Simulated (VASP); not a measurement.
# SrAl2H2 (P-3m1) in VASP: further runs, part 2 of 2

VASP 6.6.1. The steps go on from the part before.

## 3. Single point, PBEsol (strain -0.030 along x and y, +0.000 along z, atoms carried along)

Contents of INCAR:

```
ALGO     = Normal         # electronic algorithm
EDIFF    = 1E-6           # SCF threshold, eV
ENCUT    = 520            # plane-wave cutoff, eV
GGA      = PS             # functional
ISIF     = 2              # what is computed and relaxed
ISMEAR   = 0              # smearing method
LASPH    = T              # aspherical terms in the spheres
LCHARG   = F              # write CHGCAR
LREAL    = F              # projectors in reciprocal space
LWAVE    = F              # write WAVECAR
NBANDS   = 17             # bands
NELM     = 60             # most SCF steps
PREC     = Accurate       # precision mode
SIGMA    = 0.15           # smearing width, eV
```

Contents of KPOINTS:

```
k-points
0
Gamma
  12 12 10
```

Contents of POSCAR:

```
SrAl2H2
1.0
    4.3895390008      0.0000000000      0.0000000000
   -2.1947695004      3.8014522856      0.0000000000
    0.0000000000      0.0000000000      4.7214000000
Sr Al H
1 2 2
Direct
    0.0000000000      0.0000000000      0.0000000000
    0.3333333333      0.6666666667      0.4589000000
    0.6666666667      0.3333333333      0.5411000000
    0.3333333333      0.6666666667      0.0976000000
    0.6666666667      0.3333333333      0.9024000000
```

Potentials or basis: VASP PAW PBE potentials, release 64 (Sr_sv, Al, H).

On the command line:

```sh
cat potpaw_PBE.64/Sr_sv/POTCAR potpaw_PBE.64/Al/POTCAR potpaw_PBE.64/H/POTCAR > POTCAR
mpirun -np 1 vasp_std > vasp.out
```

OUTCAR:

```text
EDIFF = 1E-6
   ENCUT = 520
   GGA = PS
   ISIF = 2
   ISMEAR = 0
   LASPH = T
   LREAL = F
   NELM = 60
   PREC = Accurate

 ion  position               nearest neighbor table
   1  0.000  0.000  0.000-   4 2.58   5 2.58   5 2.58   4 2.58   5 2.58   4 2.58   2 3.33   3 3.33
                             2 3.33   3 3.33   3 3.33   2 3.33   3 3.60   2 3.60   3 3.60   2 3.60
   2  0.333  0.667  0.459-   4 1.71   3 2.56   3 2.56   3 2.56   1 3.33   1 3.33   1 3.33   1 3.60
                             1 3.60   1 3.60
   3  0.667  0.333  0.541-   5 1.71   2 2.56   2 2.56   2 2.56   1 3.33   1 3.33   1 3.33   1 3.60
                             1 3.60   1 3.60
   4  0.333  0.667  0.098-   2 1.71   1 2.58   1 2.58   1 2.58
   5  0.667  0.333  0.902-   3 1.71   1 2.58   1 2.58   1 2.58

  LATTYP: Found a hexagonal cell.
 ALAT       =     4.3895390008
 C/A-ratio  =     1.0756026998

  Lattice vectors:

 A1 = (   4.3895390008,   0.0000000000,   0.0000000000)
 A2 = (  -2.1947695004,   3.8014522856,   0.0000000000)
 A3 = (   0.0000000000,   0.0000000000,   4.7214000000)

[... 178 lines left out ...]
  free energy    TOTEN  =       -18.11606511 eV

  energy without entropy =      -18.11257281  energy(sigma->0) =      -18.11431896

 E-fermi :   4.3254     XC(G=0):  -9.4279

 val. band max:        4.3046911679   @ k =   0.0833  -0.0000   0.3000
 cond. band min:       4.3386004242   @ k =   0.4167   0.0833   0.0000
 fundamental gap:      0.0339092563
 Fermi energy:         4.3254452218

 k-point     1 :       0.0000    0.0000    0.0000
  band No.  band energies     occupation
      1     -31.0472      2.00000
      2     -13.1403      2.00000
      3     -13.0663      2.00000
      4     -13.0663      2.00000
      5      -4.6169      2.00000
      6       0.1844      2.00000
[... 457 lines left out ...]
      4     -13.0754      2.00000
      5      -4.2416      2.00000
      6      -0.3997      2.00000
[... 9 lines left out ...]
     16       9.1288      0.00000
     17       9.4920      0.00000

 [... further k-points ...]
[... 5 lines left out ...]
  --------------------------------------------------------------------------------------
  -------------------------------------------------------------------------------------
  Total        1.7182878      1.7182878     -0.0177189      0.0000000      0.0000000      0.0000000
  in kB       34.9435662     34.9435662     -0.3603368      0.0000000      0.0000000      0.0000000
  external PRESSURE =      23.1755985 kB  Pullay stress =       0.0000000 kB

 VOLUME and BASIS-vectors are now :
 -----------------------------------------------------------------------------
  energy-cutoff  :      520.00
  volume of cell :       78.78
      direct lattice vectors                 reciprocal lattice vectors
     4.389539001  0.000000000  0.000000000     0.227814356  0.131528680  0.000000000
    -2.194769500  3.801452286  0.000000000     0.000000000  0.263057359  0.000000000
     0.000000000  0.000000000  4.721400000     0.000000000  0.000000000  0.211801584

 POSITION                                       TOTAL-FORCE (eV/Angst)
 -----------------------------------------------------------------------------------
      0.00000      0.00000      0.00000         0.000000      0.000000      0.000000
     -0.00000      2.53430      2.16665         0.000000     -0.000000      0.132823
      2.19477      1.26715      2.55475        -0.000000      0.000000     -0.132823
     -0.00000      2.53430      0.46081        -0.000000      0.000000     -0.098099
      2.19477      1.26715      4.26059         0.000000     -0.000000      0.098099
 -----------------------------------------------------------------------------------
    total drift:                               -0.000000      0.000000     -0.000000

  FREE ENERGIE OF THE ION-ELECTRON SYSTEM (eV)
  ---------------------------------------------------
  free  energy   TOTEN  =       -18.1160651087 eV

  energy  without entropy=      -18.1125728061  energy(sigma->0) =      -18.11431896
```

stdout:

```text
POSCAR found type information on POSCAR SrAlH
 POSCAR found :  3 types and       5 ions
 scaLAPACK will be used
 -----------------------------------------------------------------------------
|                                                                             |
|                                                                             |
|     You enforced a specific xc type in the INCAR file but a different       |
|     I HOPE YOU KNOW WHAT YOU ARE DOING!                                     |
|                                                                             |
 -----------------------------------------------------------------------------

 LDA part: xc-table for (Slater+PW92), standard interpolation
 POSCAR, INCAR and KPOINTS ok, starting setup
 FFT: planning ... GRIDC
 FFT: planning ... GRID_SOFT
 FFT: planning ... GRID
 WAVECAR not read
 entering main loop
```

Wall time 91 s (1 thread of Intel Xeon 6975P-C (Granite Rapids), shared host); peak memory 0.37 GiB.

Results:

- Free energy: -18.1161 eV
- Pressure: 2.3 GPa
- Largest force: 0.133 eV/Å
- Band gap on the k mesh: none (metal or under the smearing width)

Forces on the atoms (eV/Å):
```
Sr   0.000  0.000  0.000
Al   0.000  0.000  0.133
Al   0.000  0.000 -0.133
H    0.000  0.000 -0.098
H    0.000  0.000  0.098
```

Levels at points of the mesh, in eV from the Fermi level:
```
           k point  band 5  band 6  band 7  band 8  band 9  band 10  band 11  band 12  band 13  band 14
(0.00, 0.00, 0.00)   -8.94   -4.14   -3.56   -0.42   -0.42     0.47     3.00     3.00     3.94     3.94
(0.50, 0.00, 0.00)   -6.90   -6.42   -2.99   -1.93   -0.89    -0.31     2.25     2.38     2.78     4.69
(0.00, 0.00, 0.50)   -7.53   -7.04   -2.29    0.57    0.57     1.25     1.25     1.92     1.92     1.98
(0.50, 0.00, 0.50)   -6.65   -5.61   -4.19   -3.73   -1.32     1.58     2.79     4.04     4.85     5.03
```

Caveat: the PAW data sets were made with another functional, which shifts forces and pressure a little.

## 4. Single point, PBEsol (strain +0.000 along x and y, -0.030 along z, atoms carried along)

Contents of INCAR:

```
ALGO     = Normal         # electronic algorithm
EDIFF    = 1E-6           # SCF threshold, eV
ENCUT    = 520            # plane-wave cutoff, eV
GGA      = PS             # functional
ISIF     = 2              # what is computed and relaxed
ISMEAR   = 0              # smearing method
LASPH    = True           # aspherical terms in the spheres
LCHARG   = True           # write CHGCAR
LELF     = True           # ELF
LREAL    = False          # projectors in reciprocal space
LVHAR    = True         
LWAVE    = False          # write WAVECAR
NBANDS   = 17             # bands
NELM     = 80             # most SCF steps
PREC     = Accurate       # precision mode
SIGMA    = 0.15           # smearing width, eV
```

KPOINTS is that of step 3.

POSCAR, as its differences from that of step 3:

```diff
@@ -2,5 +2,5 @@
 1.0
-    4.3895390008      0.0000000000      0.0000000000
-   -2.1947695004      3.8014522856      0.0000000000
-    0.0000000000      0.0000000000      4.7214000000
+    4.5252979390      0.0000000000      0.0000000000
+   -2.2626489695      3.9190229748      0.0000000000
+    0.0000000000      0.0000000000      4.5797580000
 Sr Al H
```

Potentials or basis: VASP PAW PBE potentials, release 64 (Sr_sv, Al, H).

On the command line:

```sh
cat potpaw_PBE.64/Sr_sv/POTCAR potpaw_PBE.64/Al/POTCAR potpaw_PBE.64/H/POTCAR > POTCAR
mpirun -np 1 vasp_std > vasp.out
```

OUTCAR:

```text
EDIFF = 1E-6
   ENCUT = 520
   GGA = PS
   ISIF = 2
   ISMEAR = 0
   LASPH = True
   LREAL = False
   NELM = 80
   PREC = Accurate

 ion  position               nearest neighbor table
   1  0.000  0.000  0.000-   4 2.65   5 2.65   4 2.65   5 2.65   5 2.65   4 2.65   2 3.35   3 3.35
                             2 3.35   3 3.35   2 3.35   3 3.35   3 3.60   2 3.60   2 3.60   3 3.60
   2  0.333  0.667  0.459-   4 1.65   3 2.64   3 2.64   3 2.64   1 3.35   1 3.35   1 3.35   1 3.60
                             1 3.60   1 3.60
   3  0.667  0.333  0.541-   5 1.65   2 2.64   2 2.64   2 2.64   1 3.35   1 3.35   1 3.35   1 3.60
                             1 3.60   1 3.60
   4  0.333  0.667  0.098-   2 1.65   1 2.65   1 2.65   1 2.65
   5  0.667  0.333  0.902-   3 1.65   1 2.65   1 2.65   1 2.65

  LATTYP: Found a hexagonal cell.
 ALAT       =     4.5252979390
 C/A-ratio  =     1.0120345802

  Lattice vectors:

 A1 = (   4.5252979390,   0.0000000000,   0.0000000000)
 A2 = (  -2.2626489695,   3.9190229748,   0.0000000000)
 A3 = (   0.0000000000,   0.0000000000,   4.5797580000)

Analysis of symmetry for initial positions (statically):
=====================================================================
 Subroutine PRICEL returns:
 Original cell was already a primitive cell.

 Routine SETGRP: Setting up the symmetry group for a
 hexagonal supercell.

 Subroutine GETGRP returns: Found 12 space group operations
 (whereof 12 operations were pure point group operations)
 out of a pool of 24 trial point group operations.

The static configuration has the point symmetry D_3d.

Analysis of symmetry for dynamics (positions and initial velocities):
=====================================================================
 Subroutine PRICEL returns:
 Original cell was already a primitive cell.

 Routine SETGRP: Setting up the symmetry group for a
 hexagonal supercell.

 Subroutine GETGRP returns: Found 12 space group operations
 (whereof 12 operations were pure point group operations)
 out of a pool of 24 trial point group operations.

The dynamic configuration has the point symmetry D_3d.

 Subroutine INISYM returns: Found 12 space group operations
 (whereof 12 operations are pure point group operations),
 and found     1 'primitive' translations

----------------------------------------------------------------------------------------

                                     Primitive cell

  volume of cell :      81.2208

  direct lattice vectors                    reciprocal lattice vectors
     4.525297939  0.000000000  0.000000000     0.220979925  0.127582819  0.000000000
    -2.262648969  3.919022975  0.000000000     0.000000000  0.255165639  0.000000000
     0.000000000  0.000000000  4.579758000     0.000000000  0.000000000  0.218352149

  length of vectors
     4.525297939  4.525297939  4.579758000     0.255165639  0.255165639  0.218352149

  position of ions in fractional coordinates (direct lattice)
     0.000000000  0.000000000  0.000000000
     0.333333333  0.666666667  0.458900000
     0.666666667  0.333333333  0.541100000
     0.333333333  0.666666667  0.097600000
     0.666666667  0.333333333  0.902400000

  ion indices of the primitive-cell ions
   primitive index   ion index
                 1           1
                 2           2
                 3           3
[... 27 lines left out ...]
 Found    162 irreducible k-points:

 Following reciprocal coordinates:
            Coordinates               Weight
  0.000000  0.000000  0.000000      1.000000
  0.083333  0.000000  0.000000      6.000000
  0.166667 -0.000000  0.000000      6.000000
  0.250000  0.000000  0.000000      6.000000
  0.333333 -0.000000  0.000000      6.000000
  0.416667 -0.000000  0.000000      6.000000
[... 16 lines left out ...]
  0.166667 -0.000000  0.100000      6.000000
  0.000000  0.166667  0.100000      6.000000
 [... further k-points ...]
   k-points           NKPTS =    162   k-points in BZ     NKDIM =    162   number of bands    NBANDS=     17
   number of dos      NEDOS =    301   number of ions     NIONS =      5
   total plane-waves  NPLWV =  46656
   dimension x,y,z NGX =    36 NGY =   36 NGZ =   36
   dimension x,y,z NGXF=    72 NGYF=   72 NGZF=   72
   ions per type =               1   2   2
   NGX,Y,Z   is equivalent  to a cutoff of  13.23, 13.23, 13.07 a.u.
   NGXF,Y,Z  is equivalent  to a cutoff of  26.45, 26.45, 26.14 a.u.
 SYSTEM =  unknown system
   PREC   = accura    normal or accurate (medium, high low for compatibility)
   ISTART =      0    job   : 0-new  1-cont  2-samecut
   ICHARG =      2    charge: 1-file 2-atom 10-const
   ISPIN  =      1    spin polarized calculation?
   LNONCOLLINEAR =      F non collinear calculations
   LSORBIT =      F    spin-orbit coupling
   LASPH  =      T    aspherical Exc in radial PAW
   ENCUT  =  520.0 eV  38.22 Ry    6.18 a.u.   8.41  8.41  8.52*2*pi/ulx,y,z
   NELM   =     80;   NELMIN=  2; NELMDL= -5     # of ELM steps
   EDIFF  = 0.1E-05   stopping-criterion for ELM
   LREAL  =      F    real-space projection
   EDIFFG = 0.1E-04   stopping-criterion for IOM
   NSW    =      0    number of steps for IOM
   IBRION =     -1    ionic relax: 0-MD 1-quasi-New 2-CG
   NFREE  =      0    steps in history (QN), initial steepest desc. (CG)
   ISIF   =      2    stress and relaxation
   ISYM   =      2    0-nonsym 1-usesym 2-fastsym
   POTIM  = 0.5000    time-step for ionic-motion
   TEBEG  =    0.0;   TEEND  =   0.0 temperature during run
   PSTRESS=    0.0 pullay stress
   NELECT =      18.0000    total number of electrons
   NUPDOWN=      -1.0000    fix difference up-down
   EMIN   =  10.00;   EMAX   =-10.00  energy-range for DOS
   EFERMI =   0.00;   METHOD = LEGACY
   ISMEAR =     0;   SIGMA  =   0.15  broadening in eV -4-tet -1-fermi 0-gaus
   EFERMI_NEDOS =   21; number of points for ismear=-14 and -15
   IALGO  =     38    algorithm
   IMIX   =      4    mixing-type and parameters
     AMIX     =   0.40;   BMIX     =  1.00
     AMIX_MAG =   1.60;   BMIX_MAG =  1.00
  volume/ion in A,a.u.               =      16.24       109.62
  Fermi-wavevector in a.u.,A,eV,Ry     =   0.990702  1.872156 13.353996  0.981491
  Thomas-Fermi vector in A             =   2.122391
   LORBIT       =      0    0 simple, 1 ext, 2 COOP (PROOUT), +10 PAW based schemes
   GGA     = PS    functional components
   LHFCALC =     F    Hartree Fock is set to
   AEXX    =    0.0000 exact exchange contribution
   IVDW    =     0    specifies the selected vdW correction
   LEPSILON=     F    determine dielectric tensor
   LRPA    =     F    only Hartree local field effects (RPA)
 non-spin polarized calculation
 Gauss-broadening in eV      SIGMA  =   0.15
  energy-cutoff  :      520.00
  volume of cell :       81.22
 maximum number of plane-waves:      2216
 NGX is ok and might be reduce to    36
   NGX = 17   NGY = 17   NGZ = 17

 number of electron      18.0000000 magnetization

 Free energy of the ion-electron system (eV)
  ---------------------------------------------------
  ext. energy  EPLUGINS =         0.00000000
  ---------------------------------------------------
  free energy    TOTEN  =       -18.12972462 eV

  energy without entropy =      -18.12709103  energy(sigma->0) =      -18.12840783

 E-fermi :   4.1550     XC(G=0):  -9.3135

 val. band max:        4.1462603825   @ k =   0.4167  -0.0000   0.1000
 cond. band min:       4.1732598794   @ k =   0.0833   0.0000   0.4000
 fundamental gap:      0.0269994970
 Fermi energy:         4.1549515047

 k-point     1 :       0.0000    0.0000    0.0000
  band No.  band energies     occupation
      1     -31.3544      2.00000
      2     -13.4092      2.00000
      3     -13.3786      2.00000
      4     -13.3786      2.00000
      5      -4.6973      2.00000
      6      -0.0939      2.00000
[... 457 lines left out ...]
      4     -13.3850      2.00000
      5      -4.3442      2.00000
      6      -0.6293      2.00000
[... 9 lines left out ...]
     16       8.9594      0.00000
     17       9.1832      0.00000

 [... further k-points ...]
[... 5 lines left out ...]
  --------------------------------------------------------------------------------------
  -------------------------------------------------------------------------------------
  Total       -0.4605705     -0.4605705      1.6088159      0.0000000      0.0000000      0.0000000
  in kB       -9.0852977     -9.0852977     31.7357965      0.0000000      0.0000000      0.0000000
  external PRESSURE =       4.5217337 kB  Pullay stress =       0.0000000 kB

 VOLUME and BASIS-vectors are now :
 -----------------------------------------------------------------------------
  energy-cutoff  :      520.00
  volume of cell :       81.22
      direct lattice vectors                 reciprocal lattice vectors
     4.525297939  0.000000000  0.000000000     0.220979925  0.127582819  0.000000000
    -2.262648969  3.919022975  0.000000000     0.000000000  0.255165639  0.000000000
     0.000000000  0.000000000  4.579758000     0.000000000  0.000000000  0.218352149

 POSITION                                       TOTAL-FORCE (eV/Angst)
 -----------------------------------------------------------------------------------
      0.00000      0.00000      0.00000         0.000000      0.000000      0.000000
     -0.00000      2.61268      2.10165        -0.000000      0.000000      0.540780
      2.26265      1.30634      2.47811         0.000000     -0.000000     -0.540780
     -0.00000      2.61268      0.44698         0.000000      0.000000     -0.547137
      2.26265      1.30634      4.13277        -0.000000     -0.000000      0.547137
 -----------------------------------------------------------------------------------
    total drift:                               -0.000000      0.000000     -0.000000

  FREE ENERGIE OF THE ION-ELECTRON SYSTEM (eV)
  ---------------------------------------------------
  free  energy   TOTEN  =       -18.1297246195 eV

  energy  without entropy=      -18.1270910320  energy(sigma->0) =      -18.12840783
```

Run time: 92 s. Hardware: 1 thread of Intel Xeon 6975P-C (Granite Rapids), shared host; peak memory 0.38 GiB.

What came out:

```yaml
Free_energy: -18.1297 eV
Pressure: 0.5 GPa
Largest_force: 0.547 eV/Å
Band_gap_on_the_k_mesh: none (metal or under the smearing width)
```

Forces on the atoms (eV/Å):
```
Sr   0.000  0.000  0.000
Al   0.000  0.000  0.541
Al   0.000  0.000 -0.541
H    0.000  0.000 -0.547
H    0.000  0.000  0.547
```

Stress tensor (GPa, compression positive):
```
-0.91  0.00  0.00
 0.00 -0.91  0.00
 0.00  0.00  3.17
```

Caveat: the PAW data sets were made with another functional, which shifts forces and pressure a little.

## 5. The runs side by side

```tsv
cell	gap on the mesh (eV)	pressure (GPa)	largest force (eV/Å)
strain -0.030 along x and y, -0.015 along z, atoms carried along	none	3.3	0.30
strain -0.030 along x and y, +0.000 along z, atoms carried along	none	2.3	0.13
strain +0.000 along x and y, -0.030 along z, atoms carried along	none	0.5	0.55
```

Alike in all rows: task single point; level PBEsol; potentials or basis VASP PAW PBE potentials, release 64 (Sr_sv, Al, H); no spin polarisation; k mesh 12 × 12 × 10; cutoff (eV) 520; smearing gaussian 0.15 eV.

Caveats: the PAW data sets were made with another functional, which shifts forces and pressure a little.

Absolute energies hang on the potentials; compare differences alone.
